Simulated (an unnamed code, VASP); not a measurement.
# Cross-check of In2O3 (partly crystallised In2O3) between VASP and the unnamed code

Wanted: the spread between two codes on one cell, functional and k mesh. Of the first pair: The structure shown is the start of the unnamed-code relaxation below; VASP solves that cell, so the two are compared at the walk's first step.

Calculated with the unnamed code; plane waves, with VASP 6.6.1 beside it; PBE.

### Step 1. Set-up

The cell holds 100 atoms: 40 In and 60 O. Cell: a = 11.142 Å, b = 11.142 Å, c = 11.142 Å, α = 90.0°, β = 90.0°, γ = 90.0°. As first built, before any earlier steps moved the atoms or strained the cell (in the runner's words): 100 atoms (40 Sc, 60 O) placed at random at 3.63 g/cm^3, melted at 5000 K for 10 ps at fixed volume with the Morse and Coulomb pair potential with partial charges (Pedone, Malavasi, Menziani, Cormack and Segre, J. Phys. Chem. B 110, 11780 (2006)). Quenched from 5000 K to 300 K at 20 K/ps and fixed volume, held 10 ps at zero pressure, then minimised at fixed cell. Then Sc was replaced by In and the cell scaled by 1.038 (the potential has no terms for the new elements, so the cell is a start for a DFT relaxation).

### Step 2. The unnamed code: relaxation, PBE

The unnamed code runs on its default PAW (the set named soft_2) files.

The two programs are compared at the cell with which this relaxation starts, whose forces are those of its first step.

Input file input.yaml:

```yaml
crystal:
  lattice:
    - [11.14182, 0.0, 0.0]
    - [0.0, 11.14182, 0.0]
    - [0.0, 0.0, 11.14182]
  atoms:
    - { symbol: In, position: [0.69809, 0.7365, 0.63256] }
    - { symbol: In, position: [0.88891, 0.71563, 0.35262] }
    - { symbol: In, position: [0.12941, 0.70098, 0.18634] }
    - { symbol: In, position: [0.98187, 0.44587, 0.07144] }
    - { symbol: In, position: [0.05104, 0.20852, 0.58403] }
    - { symbol: In, position: [0.78305, 0.2365, 0.97273] }
    - { symbol: In, position: [0.89551, 0.44792, 0.79474] }
    - { symbol: In, position: [0.19797, 0.21151, 0.13276] }
    - { symbol: In, position: [0.23614, 0.47177, 0.73885] }
    - { symbol: In, position: [0.56249, 0.48783, 0.85678] }
    - { symbol: In, position: [0.48717, 0.24345, 0.14263] }
    - { symbol: In, position: [0.12348, 0.95959, 0.42201] }
    - { symbol: In, position: [0.31866, 0.47363, 0.03128] }
    - { symbol: In, position: [0.04264, 0.95556, 0.1452] }
    - { symbol: In, position: [0.57258, 0.25336, 0.40946] }
    - { symbol: In, position: [0.81886, 0.47432, 0.53069] }
    - { symbol: In, position: [0.31459, 0.21491, 0.465] }
    - { symbol: In, position: [0.21162, 0.95125, 0.69137] }
    - { symbol: In, position: [0.71166, 0.99683, 0.19096] }
    - { symbol: In, position: [0.06391, 0.46033, 0.35623] }
    - { symbol: In, position: [0.28346, 0.71168, 0.47301] }
    - { symbol: In, position: [0.39643, 0.49983, 0.29519] }
    - { symbol: In, position: [0.81339, 0.73297, 0.96392] }
    - { symbol: In, position: [0.73561, 0.4762, 0.23817] }
    - { symbol: In, position: [0.787, 0.99424, 0.46779] }
    - { symbol: In, position: [0.62267, 0.98891, 0.92197] }
    - { symbol: In, position: [0.40427, 0.73694, 0.79682] }
    - { symbol: In, position: [0.28544, 0.95418, 0.96862] }
    - { symbol: In, position: [0.38878, 0.23237, 0.85298] }
    - { symbol: In, position: [0.48163, 0.50262, 0.57234] }
[... 64 atom lines left out ...]
    - { symbol: O, position: [0.71442, 0.13302, 0.34731] }
    - { symbol: O, position: [0.23383, 0.30958, 0.95493] }
    - { symbol: O, position: [0.52715, 0.88269, 0.22419] }
    - { symbol: O, position: [0.32099, 0.35642, 0.18609] }
    - { symbol: O, position: [0.23388, 0.85691, 0.12565] }
    - { symbol: O, position: [0.77698, 0.86911, 0.32099] }
kpoints:
  mp_grid: { grid: [1, 1, 1] }
hamiltonian:
  xc: pbe
scf:
  occupations: { method: fermi_dirac, width: 0.05 }
output:
  forces: true
relax:
  f_tol: 0.05
  max_steps: 200
  cell: {}
```

On the command line:

```
$ dft run input.yaml --threads 4 --pin off --max-ram 8192MiB --backend cpu --events-out ev --progress --plain --runs-dir out
```

Numbers of over 12 decimals in the logs are rounded to 6 here.

What it wrote:

```text
Engine: dft, aarch64-unknown-linux-gnu
Pseudopotentials: kind: paw
Pseudopotential: In, paw, valence charge 13, recommended cutoff 420 eV (normal), In.paw
Pseudopotential: O, paw, valence charge 6, recommended cutoff 420 eV (normal), O.paw
Functional definition: PBE
  parameter kappa = 0.804
  parameter beta = 0.066725
  exchange = pbe_x(kappa = kappa, mu = beta*pi^2/3)
  correlation = pbe_c(beta = beta)
Crystal: 100 atoms, lattice volume = 1383.147 Å³
Basis set: ecut = 420 eV, 27081 PW (Γ), exchange–correlation on 150×150×150 points (8 copies of the dense FFT grid, shifted against one another)
Bands: 540, of which v1, the nominal top of the filled ones, is band 440 counted from 1 (439 counted from 0)
Symmetry: 1 space group operations
Space group: P1 (ITA 1), of the structure as read, at distance tolerance 1.1e-4 Å
k-points: 1
Non-local potential: In, projectors of the file, l = 0: 2, l = 1: 2, l = 2: 2, l = 3: 2
Non-local potential: O, projectors of the file, l = 0: 2, l = 1: 2, l = 2: 1
PAW form: soft (Blöchl's): semilocal exchange-correlation on the pseudo side does not see the compensation charge
PAW one-centre angular grid: In, 590 points (default); XC on 64 Gauss nodes
PAW one-centre angular grid: O, 110 points (default); XC on 64 Gauss nodes
Initial density: superposition of atomic densities (neutral atoms: chi_scale 0, normalization atom), corrected by the library's trained network
Initial wavefunctions: pseudopotential atomic-orbital guess
Functional: x = pbe(κ = 0.804, μ = 0.219515), c = pbe(β = 0.066725)
SCF iter   1: F=—  HF=-257954.346420 eV  |F-HF|=—  |Δ(HF+E_count)|=         —  Δρ=2.04e-3  dr2=6.93e-2  ethr=1.77e-3  ⟨swp⟩=5.0  Hψ=1815  notcnv=0  defer=90
preconditioner: auto → LDOS  [insulator: Δε(μ)=0.371 eV  Ē_g=15.698 eV  σ=0.050 eV  W_gap=0.95  n_scr=388 (ndim 8)  ℏωp=29.6 eV  f_vac=0.050  D(μ)=2.46/eV (n_scr^D=6)  ε∞_Penn≈4.6  β→1.0]
SCF iter   2: F=—  HF=-257954.349473 eV  |F-HF|=—  |Δ(HF+E_count)|=   3.05e-3  Δρ=1.49e-3  dr2=3.62e-2  ethr=7.88e-6  ⟨swp⟩=2.0  Hψ=1061  notcnv=0  defer=93
SCF iter   3: F=—  HF=-257954.340618 eV  |F-HF|=—  |Δ(HF+E_count)|=   8.85e-3  Δρ=4.55e-4  dr2=2.86e-3  ethr=4.11e-6  ⟨swp⟩=2.0  Hψ=877  notcnv=0  defer=93
SCF iter   4: F=—  HF=-257954.340156 eV  |F-HF|=—  |Δ(HF+E_count)|=   4.61e-4  Δρ=1.48e-4  dr2=3.58e-4  ethr=3.25e-7  ⟨swp⟩=2.0  Hψ=876  notcnv=0  defer=93
SCF iter   5: F=—  HF=-257954.340088 eV  |F-HF|=—  |Δ(HF+E_count)|=   6.87e-5  Δρ=6.99e-5  dr2=9.86e-5  ethr=4.07e-8  ⟨swp⟩=2.0  Hψ=874  notcnv=0  defer=93
SCF iter   6: F=—  HF=-257954.337796 eV  |F-HF|=—  |Δ(HF+E_count)|=   2.29e-3  Δρ=3.72e-5  dr2=2.61e-5  ethr=1.12e-8  ⟨swp⟩=2.0  Hψ=626  notcnv=0  defer=93
SCF iter   7: F=—  HF=-257954.337792 eV  |F-HF|=—  |Δ(HF+E_count)|=   3.76e-6  Δρ=1.41e-5  dr2=3.68e-6  ethr=2.96e-9  ⟨swp⟩=2.0  Hψ=834  notcnv=0  defer=93
SCF iter   8: F=—  HF=-257954.337792 eV  |F-HF|=—  |Δ(HF+E_count)|=   4.16e-7  Δρ=5.98e-6  dr2=6.45e-7  ethr=4.18e-10  ⟨swp⟩=2.0  Hψ=627  notcnv=0  defer=93
SCF iter   9: F=—  HF=-257954.337792 eV  |F-HF|=—  |Δ(HF+E_count)|=   6.18e-8  Δρ=2.93e-6  dr2=1.68e-7  ethr=7.33e-11  ⟨swp⟩=2.0  Hψ=622  notcnv=0  defer=93
SCF iter  10: F=-257954.337792 eV  HF=-257954.337792 eV  |F-HF|=4.09e-8  |Δ(HF+E_count)|=   1.73e-8  Δρ=1.56e-6  dr2=4.76e-8  ethr=1.14e-11  ⟨swp⟩=3.0  Hψ=1366  notcnv=0
SCF 1 converged in 10 iterations: F = -257954.337792 eV  dr2 = 4.76e-8
  greatest PAW one-centre occupation: 0.990 electrons in one spin orbital (limit 2), on the In atom at site 15 (counted from 0), in its partial waves of l = 2
relax step   1: F+E_penalty+E_count = -257954.33779188 eV  Δ(F+E_penalty+E_count) = +0.000e0 eV  max|allowed force component| = 9.285e-1 eV/Å  Δτ_max = 0.0000 Å  P = -1.798 GPa  Ω = 1383.147 Å³  (10 SCF iters, dr2 threshold 1.00e-7 eV, accepted)
Crystal: 100 atoms, lattice volume = 1374.430 Å³
Basis set: ecut = 420 eV, 26903 PW (Γ), exchange–correlation on 150×150×150 points (8 copies of the dense FFT grid, shifted against one another)
Initial density: handed on by an earlier stage of this run
Initial wavefunctions: those handed on with the density
iter 1 solved again at ethr=6.88e-5 eV; its pass at ethr=3.10e-3 eV (dr2=6.06e-1 eV) is discarded
SCF iter   1: F=—  HF=-257957.265848 eV  |F-HF|=—  |Δ(HF+E_count)|=         —  Δρ=9.29e-3  dr2=6.09e-1  ethr=6.88e-5  ⟨swp⟩=5.0  Hψ=2806  notcnv=0
preconditioner: auto → Resta (q_TF=auto, 2.533 Å⁻¹)  ε∞=4.5  [insulator: Δε(μ)=0.651 eV  Ē_g=15.789 eV  σ=0.050 eV  W_gap=1.00  n_scr=392 (ndim 8)  ℏωp=29.7 eV  f_vac=0.051  D(μ)=0.18/eV (n_scr^D=0)  ε∞_Penn≈4.5]
SCF iter   2: F=—  HF=-257957.147045 eV  |F-HF|=—  |Δ(HF+E_count)|=   1.19e-1  Δρ=4.51e-3  dr2=1.52e-1  ethr=6.88e-5  ⟨swp⟩=2.0  Hψ=881  notcnv=0
SCF iter   3: F=—  HF=-257957.140368 eV  |F-HF|=—  |Δ(HF+E_count)|=   6.68e-3  Δρ=1.88e-3  dr2=4.66e-2  ethr=1.72e-5  ⟨swp⟩=2.0  Hψ=950  notcnv=0
[...]
0.013276      -0.000089      -0.014411
       -0.000089      -0.002536       0.000093
       -0.014411       0.000093       0.026713
  P = ⅓ Tr σ = 0.0125 GPa (0.125 kbar)
--- Relaxed structure (5 steps of the walk, 5 accepted, 2 SCFs on fresh bases) ---
  F+E_penalty+E_count = -257957.80230259 eV   max|allowed force component| = 1.000e-2 eV/Å   (the final SCF, on the basis selected at the relaxed cell)
  cell:  # Å, volume = 1369.4607 Å³
    - [11.112154, -1.4585070660354985e-5, -0.025002]
    - [-1.4585070660354985e-5, 10.588297, -2.6384784660235082e-5]
    - [-0.025002, -2.6384784660235082e-5, 11.639312]
  atoms:
    - { symbol: In, position: [0.700175, 0.737243, 0.631564] }
    - { symbol: In, position: [0.888124, 0.710909, 0.347855] }
    - { symbol: In, position: [0.140252, 0.696915, 0.190754] }
    - { symbol: In, position: [0.985129, 0.448748, 0.074569] }
    - { symbol: In, position: [0.048262, 0.216244, 0.585089] }
    - { symbol: In, position: [0.788096, 0.228838, 0.982857] }
    - { symbol: In, position: [0.899395, 0.447763, 0.795666] }
    - { symbol: In, position: [0.200184, 0.210885, 0.131571] }
    - { symbol: In, position: [0.231609, 0.478512, 0.736563] }
    - { symbol: In, position: [0.570438, 0.486778, 0.857630] }
    - { symbol: In, position: [0.487512, 0.242045, 0.138053] }
    - { symbol: In, position: [0.114449, 0.963859, 0.416691] }
    - { symbol: In, position: [0.322528, 0.478500, 0.026620] }
    - { symbol: In, position: [0.034646, 0.959527, 0.140449] }
    - { symbol: In, position: [0.574756, 0.245304, 0.410269] }
    - { symbol: In, position: [0.822539, 0.469622, 0.526630] }
    - { symbol: In, position: [0.312512, 0.210265, 0.459487] }
    - { symbol: In, position: [0.205706, 0.953938, 0.692099] }
    - { symbol: In, position: [0.705709, 0.994182, 0.192091] }
    - { symbol: In, position: [0.070451, 0.461342, 0.357640] }
    - { symbol: In, position: [0.288111, 0.719305, 0.482861] }
    - { symbol: In, position: [0.399413, 0.500374, 0.295656] }
    - { symbol: In, position: [0.812493, 0.737860, 0.959493] }
    - { symbol: In, position: [0.731638, 0.469643, 0.236584] }
[...]
- { symbol: In, position: [0.905925, 0.210001, 0.288566] }
    - { symbol: In, position: [0.354670, 0.970442, 0.242864] }
    - { symbol: In, position: [0.987509, 0.706091, 0.638060] }
    - { symbol: In, position: [0.603920, 0.758364, 0.361562] }
    - { symbol: In, position: [0.103899, 0.189757, 0.861578] }
    - { symbol: In, position: [0.074740, 0.702841, 0.910283] }
    - { symbol: In, position: [0.548241, 0.731890, 0.085083] }
    - { symbol: In, position: [0.640239, 0.251195, 0.690750] }
    - { symbol: O, position: [0.069910, 0.575364, 0.761095] }
    - { symbol: O, position: [0.463748, 0.637798, 0.424327] }
    - { symbol: O, position: [0.487333, 0.158247, 0.555758] }
    - { symbol: O, position: [0.815372, 0.356235, 0.117386] }
    - { symbol: O, position: [0.974824, 0.578984, 0.229837] }
    - { symbol: O, position: [0.160306, 0.068286, 0.259084] }
    - { symbol: O, position: [0.474821, 0.369149, 0.729825] }
    - { symbol: O, position: [0.555433, 0.626228, 0.704574] }
    - { symbol: O, position: [0.410429, 0.380098, 0.445389] }
    - { symbol: O, position: [0.483113, 0.354870, 0.978139] }
    - { symbol: O, position: [0.958422, 0.095764, 0.441176] }
    - { symbol: O, position: [0.863485, 0.855615, 0.587142] }
    - { symbol: O, position: [0.825340, 0.590360, 0.679549] }
    - { symbol: O, position: [0.699648, 0.865313, 0.045413] }
    - { symbol: O, position: [0.735830, 0.639022, 0.453857] }
    - { symbol: O, position: [0.216634, 0.815590, 0.841437] }
    - { symbol: O, position: [0.131393, 0.818110, 0.569229] }
    - { symbol: O, position: [0.411547, 0.608005, 0.139881] }
    - { symbol: O, position: [0.275254, 0.076350, 0.825479] }
    - { symbol: O, position: [0.617243, 0.875327, 0.512116] }
    - { symbol: O, position: [0.569934, 0.372779, 0.261076] }
    - { symbol: O, position: [0.910389, 0.568016, 0.945412] }
    - { symbol: O, position: [0.030249, 0.069290, 0.724712] }
    - { symbol: O, position: [0.143431, 0.316863, 0.454507] }
[...]
- { symbol: O, position: [0.181008, 0.295470, 0.715579] }
    - { symbol: O, position: [0.117237, 0.072789, 0.012125] }
    - { symbol: O, position: [0.716641, 0.132539, 0.341429] }
    - { symbol: O, position: [0.235810, 0.309083, 0.953894] }
    - { symbol: O, position: [0.530254, 0.878845, 0.224710] }
    - { symbol: O, position: [0.325356, 0.357773, 0.179551] }
    - { symbol: O, position: [0.236270, 0.854332, 0.126737] }
    - { symbol: O, position: [0.775270, 0.871770, 0.325474] }
```

The job ended after 2.6 min (4 threads of Arm Neoverse V2, shared host; peak memory 2.2 GiB).

The column dr2 measures how far the density is from self-consistency, as an energy; F and HF (Harris–Foulkes) agree once it is small.

### Step 3. VASP: single point, PBE, start cell, pair 1

The same cell, functional, mesh and smearing now go to VASP, with its own data sets.

Lines of VASP's logs that name or quote its potential files are left out.

Input file INCAR:

```
SYSTEM = In2O3
PREC = Accurate
ENCUT = 520
EDIFF = 1E-06
NELM = 120
ISMEAR = -1
SIGMA = 0.05
LREAL = Auto
ALGO = Normal
GGA = PE
NBANDS = 512
LORBIT = 11
LWAVE = .FALSE.
LCHARG = .FALSE.
ISIF = 2
LASPH = .TRUE.
GGA_COMPAT = .FALSE.
EFERMI = MIDGAP
NCORE = 2
```

Input file POSCAR:

```
In2O3
1.0
   11.1418200000      0.0000000000      0.0000000000
    0.0000000000     11.1418200000      0.0000000000
    0.0000000000      0.0000000000     11.1418200000
In O
40 60
Direct
    0.6980906172      0.7365044490      0.6325627231
    0.8889122244      0.7156281469      0.3526174359
    0.1294133274      0.7009806297      0.1863429853
    0.9818683124      0.4458697053      0.0714425471
    0.0510419303      0.2085206905      0.5840338473
    0.7830498069      0.2364963713      0.9727315645
    0.8955089922      0.4479160496      0.7947444852
    0.1979658620      0.2115094302      0.1327610749
    0.2361373636      0.4717721162      0.7388469747
    0.5624933808      0.4878287389      0.8567810286
    0.4871735497      0.2434521470      0.1426337887
    0.1234807240      0.9595918800      0.4220136387
    0.3186642757      0.4736299815      0.0312785523
    0.0426411484      0.9555620177      0.1452006943
    0.5725814993      0.2533607615      0.4094573418
    0.8188608324      0.4743210714      0.5306942672
    0.3145895374      0.2149110289      0.4649958445
    0.2116171326      0.9512539244      0.6913681966
    0.7116611110      0.9968299614      0.1909562352
    0.0639123590      0.4603287434      0.3562344393
    0.2834635634      0.7116790614      0.4730106930
    0.3964343348      0.4998285738      0.2951941424
    0.8133859639      0.7329682224      0.9639179236
    0.7356069296      0.4761968870      0.2381657575
    0.7869988925      0.9942361302      0.4677871299
    0.6226720590      0.9889138399      0.9219678652
    0.4042696795      0.7369442335      0.7968177551
    0.2854381062      0.9541798378      0.9686209255
    0.3887784940      0.2323677819      0.8529845214
    0.4816268796      0.5026198592      0.5723391690
[... 64 atom lines left out ...]
    0.7144164957      0.1330213556      0.3473130961
    0.2338307386      0.3095813790      0.9549337541
    0.5271490654      0.8826924147      0.2241913799
    0.3209888510      0.3564229183      0.1860916798
    0.2338756146      0.8569066813      0.1256527210
    0.7769825756      0.8691129456      0.3209888510
```

Input file KPOINTS:

```
Automatic mesh
0
Gamma
1 1 1
0 0 0
```

Potentials, in the order of the species: In_d and O (PBE family, release 64).

On the command line:

```
$ mpirun -np 8 vasp_gam
```

What it wrote:

```text
[banner, memory and clock lines left out]
running    8 mpi-ranks, on    1 nodes
[...]
LDA part: xc-table for (Slater+PW92), standard interpolation
 POSCAR, INCAR and KPOINTS ok, starting setup
[...]
entering main loop
       N       E                     dE             d eps       ncg     rms          rms(c)
DAV:   1     0.218060870187E+05    0.21806E+05   -0.37258E+05  1024   0.279E+03
DAV:   2     0.594210903503E+04   -0.15864E+05   -0.15329E+05  1024   0.874E+02
DAV:   3     0.519703795648E+03   -0.54224E+04   -0.51378E+04  1024   0.391E+02
DAV:   4    -0.581932799014E+03   -0.11016E+04   -0.10582E+04  1392   0.172E+02
[...]
DAV:  16    -0.544579152353E+03    0.65167E-05   -0.98279E-05  1320   0.311E-02    0.335E-02
DAV:  17    -0.544579157324E+03   -0.49716E-05   -0.29527E-05  1256   0.209E-02    0.723E-03
DAV:  18    -0.544579157058E+03    0.26637E-06   -0.75499E-06  1176   0.895E-03
   1 F= -.54457916E+03 E0= -.54455919E+03  d E =-.399270E-01
```

(Continued in part 2 of 2.)

[Lines on the potential files, build, host, timing and source positions are cut from VASP's logs without a mark.]

[Logs are printed without paths, hosts, clocks, repeated set-up lines and the standing remarks that a program may print on its own settings, such as how far it seeks lower states.]

[Hosts, paths, dates, database ids (printed as entryN), source tags and the programs' standing remarks are cut or masked in the printed files.]

[VASP runs that did not converge can be left out without a line of their own.]
